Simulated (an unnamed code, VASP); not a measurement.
# SiRu in two plane-wave programs, part 2 of 2

Aim: how closely do two programs agree when they are given the same cell, functional and k mesh? The cell is taken from a series of runs on this material, whose earlier steps may have relaxed, scaled, displaced or heated it; both programs get it as it stands.

VASP 6.6.1 and the unnamed code.

So far: Set-up; the unnamed code: relaxation of cell and atoms, BLYP with D3(BJ); VASP: relaxation of cell and atoms, BLYP with D3(BJ).

**3. VASP: relaxation of cell and atoms, BLYP with D3(BJ) (continued)**

Level of this step: BLYP with D3(BJ); plane waves and PAW (Si, Ru_pv) (VASP).

Numbers of over 12 decimals in the logs are rounded to 6 here.

Parts of OUTCAR (step 3):

```text
ion  position               nearest neighbor table
   1  0.162  0.338  0.662-   5 2.38   7 2.41   6 2.41   8 2.41   7 2.70   8 2.70   6 2.70   2 2.93
                             3 2.93   4 2.93   3 2.93   2 2.93   4 2.93
   2  0.338  0.662  0.162-   6 2.38   5 2.41   7 2.41   8 2.41   5 2.70   8 2.70   7 2.70   1 2.93
                             3 2.93   4 2.93   3 2.93   1 2.93   4 2.93
   3  0.662  0.162  0.338-   7 2.38   6 2.41   5 2.41   8 2.41   6 2.70   8 2.70   5 2.70   1 2.93
                             2 2.93   4 2.93   1 2.93   2 2.93   4 2.93
   4  0.838  0.838  0.838-   8 2.38   6 2.41   7 2.41   5 2.41   6 2.70   5 2.70   7 2.70   2 2.93
                             3 2.93   1 2.93   3 2.93   1 2.93   2 2.93
   5  0.871  0.629  0.371-   1 2.38   4 2.41   2 2.41   3 2.41   2 2.70   4 2.70   3 2.70   6 2.88
                             7 2.88   8 2.88   6 2.88   7 2.88   8 2.88
   6  0.629  0.371  0.871-   2 2.38   4 2.41   3 2.41   1 2.41   3 2.70   4 2.70   1 2.70   5 2.88
                             7 2.88   8 2.88   5 2.88   7 2.88   8 2.88
   7  0.371  0.871  0.629-   3 2.38   4 2.41   1 2.41   2 2.41   1 2.70   4 2.70   2 2.70   5 2.88
                             6 2.88   8 2.88   6 2.88   5 2.88   8 2.88
   8  0.129  0.129  0.129-   4 2.38   2 2.41   3 2.41   1 2.41   2 2.70   1 2.70   3 2.70   5 2.88
                             6 2.88   7 2.88   7 2.88   5 2.88   6 2.88

  LATTYP: Found a simple cubic cell.
 ALAT       =     4.7085950000

 Subroutine GETGRP returns: Found 12 space group operations
 (whereof  3 operations were pure point group operations)

The static configuration has the point symmetry C_3 .
 The point group associated with its full space group is T   .

 Found     24 irreducible k-points:

   k-points           NKPTS =     24   k-points in BZ     NKDIM =     24   number of bands    NBANDS=     44

   dimension x,y,z NGX =    36 NGY =   36 NGZ =   36
   dimension x,y,z NGXF=    72 NGYF=   72 NGZF=   72

   ENCUT  =  500.0 eV  36.75 Ry    6.06 a.u.   8.58  8.58  8.58*2*pi/ulx,y,z

   NELECT =      72.0000    total number of electrons

 k-points in reciprocal lattice and weights: Automatic mesh
   0.00000000  0.00000000  0.00000000       0.005
   0.16666667  0.00000000  0.00000000       0.028
   0.33333333  0.00000000  0.00000000       0.028
   0.50000000  0.00000000  0.00000000       0.014
   0.16666667  0.16666667  0.00000000       0.056
   0.33333333  0.16666667  0.00000000       0.056
  -0.16666667  0.33333333  0.00000000       0.056
   0.50000000  0.16666667  0.00000000       0.028
  -0.16666667  0.50000000  0.00000000       0.028
[...]
0.50000000  0.50000000  0.33333333       0.028
   0.50000000  0.50000000  0.50000000       0.005

 Edisp (eV)  -10.20434

 average (electrostatic) potential at core
       1 -77.2786       2 -77.2786       3 -77.2786       4 -77.2786       5 -67.0642
       6 -67.0642       7 -67.0642       8 -67.0642

 E-fermi :  12.9091

 k-point     1 :       0.0000    0.0000    0.0000
  band No.  band energies     occupation
    ...
     32      12.3078      2.00000
     33      12.3078      2.00000
     34      12.3078      2.00000
     35      12.4525      2.00000
     36      12.4525      2.00000
     37      13.8234      0.00000
     38      13.8234      0.00000
     39      13.8234      0.00000
     40      15.9534      0.00000
     41      15.9534      0.00000
    ...

 k-point     2 :       0.1667    0.0000    0.0000
  band No.  band energies     occupation
    ...
     32      11.8723      2.00000
     33      11.9097      2.00000
     34      12.3396      2.00000
     35      12.4473      2.00000
     36      12.7875      2.00000
     37      13.4113      0.00000
     38      13.6938      0.00000
     39      14.3707      0.00000
     40      15.6333      0.00000
     41      15.8825      0.00000
    ...

 k-point     3 :       0.3333    0.0000    0.0000
  band No.  band energies     occupation
    ...
     32      11.1017      2.00000
     33      11.7448      2.00000
     34      12.0945      2.00000
     35      12.5005      2.00000
     36      12.7334      2.00000
     37      13.1665      0.00000
     38      13.3767      0.00000
     39      14.8728      0.00000
     40      15.4394      0.00000
     41      15.5976      0.00000
    ...

 Edisp (eV)  -10.20330

  Total      -0.01040    -0.01040    -0.01040    -0.00000    -0.00000     0.00000
  in kB      -0.15981    -0.15981    -0.15981    -0.00000    -0.00000     0.00000
  external pressure =       -0.16 kB  Pullay stress =        0.00 kB

  energy-cutoff  :      500.00
  volume of cell :      104.30
      direct lattice vectors                 reciprocal lattice vectors
     4.707120182  0.000000000  0.000000000     0.212444119 -0.000000000  0.000000000
     0.000000000  4.707120182  0.000000000    -0.000000000  0.212444119 -0.000000000
    -0.000000000  0.000000000  4.707120182    -0.000000000 -0.000000000  0.212444119

 POSITION                                       TOTAL-FORCE (eV/Angst)
 -----------------------------------------------------------------------------------
      0.76656      1.58701      3.12011         0.000169     -0.000169      0.000169
      1.58701      3.12011      0.76656        -0.000169      0.000169      0.000169
      3.12011      0.76656      1.58701         0.000169      0.000169     -0.000169
      3.94057      3.94057      3.94057        -0.000169     -0.000169     -0.000169
      4.10263      2.95805      1.74907         0.000412     -0.000412      0.000412
      2.95805      1.74907      4.10263        -0.000412      0.000412      0.000412
      1.74907      4.10263      2.95805         0.000412      0.000412     -0.000412
      0.60449      0.60449      0.60449        -0.000412     -0.000412     -0.000412
 -----------------------------------------------------------------------------------
    total drift:                                0.000235      0.000277      0.000744

  FREE ENERGIE OF THE ION-ELECTRON SYSTEM (eV)
  ---------------------------------------------------
  free  energy   TOTEN  =       -63.5399825170 eV

  energy  without entropy=      -63.5399825170  energy(sigma->0) =      -63.53998252

 reached required accuracy - stopping structural energy minimisation

 total charge
# of ion       s       p       d       tot
------------------------------------------
    1        0.751   0.878   0.000   1.629
    2        0.751   0.878   0.000   1.629
    3        0.751   0.878   0.000   1.629
    4        0.751   0.878   0.000   1.629
    5        0.333   6.321   6.245  12.898
    6        0.333   6.321   6.245  12.898
    7        0.333   6.321   6.245  12.898
    8        0.333   6.321   6.245  12.898
--------------------------------------------------
tot          4.337  28.793  24.978  58.108

[... 3 further parts left out ...]
```

**4. Differences**

Known differences besides the potentials themselves: the data sets hold 80 valence electrons in the unnamed code (on its default PAW (the set named soft_2) files) and 72 in VASP; the cutoff is 420 eV in the unnamed code and 500 eV in VASP; the unnamed code makes its cores anew for this functional, VASP keeps those of its PBE data sets; VASP's log shows a relativistic correction to its local exchange, the unnamed code's none; the unnamed code adds a Pulay correction to the stress that steers its cell, VASP none. Total energies have different zeros and are not compared.

Both answers:

| quantity | unnamed code | VASP | difference |
| --- | --- | --- | --- |
| volume (Å³) | 103.90 | 104.30 | -0.38 % |
| edge a after relaxation, in the typed setting (Å) | 4.701 | 4.707 | -0.13 % |

**5. Summary of results**

```yaml
difference_in_volume_relaxation_of_cell_and_atoms_blyp_with_d3_bj: -0.38 %
```

In words: The difference in volume is -0.38 % (relaxation of cell and atoms, BLYP with D3(BJ)), within the 1.2 % picked in this series as the mark of a large difference, as far as the stopping tolerances let one tell. The data sets hold unlike numbers of valence electrons (80 in the unnamed code and 72 in VASP), so part of the differences may come from the potentials. 3 further pairs of this series are not shown here. How closely two codes agree says nothing of how well the functional describes the real material.

[Lines on the potential files, build, host, timing and source positions are cut from VASP's logs without a mark.]

[Logs are printed without paths, hosts, clocks, repeated set-up lines and the standing remarks that a program may print on its own settings, such as how far it seeks lower states.]

[Hosts, paths, dates, database ids (printed as entryN), source tags and the programs' standing remarks are cut or masked in the printed files.]

[VASP runs that did not converge can be left out without a line of their own.]
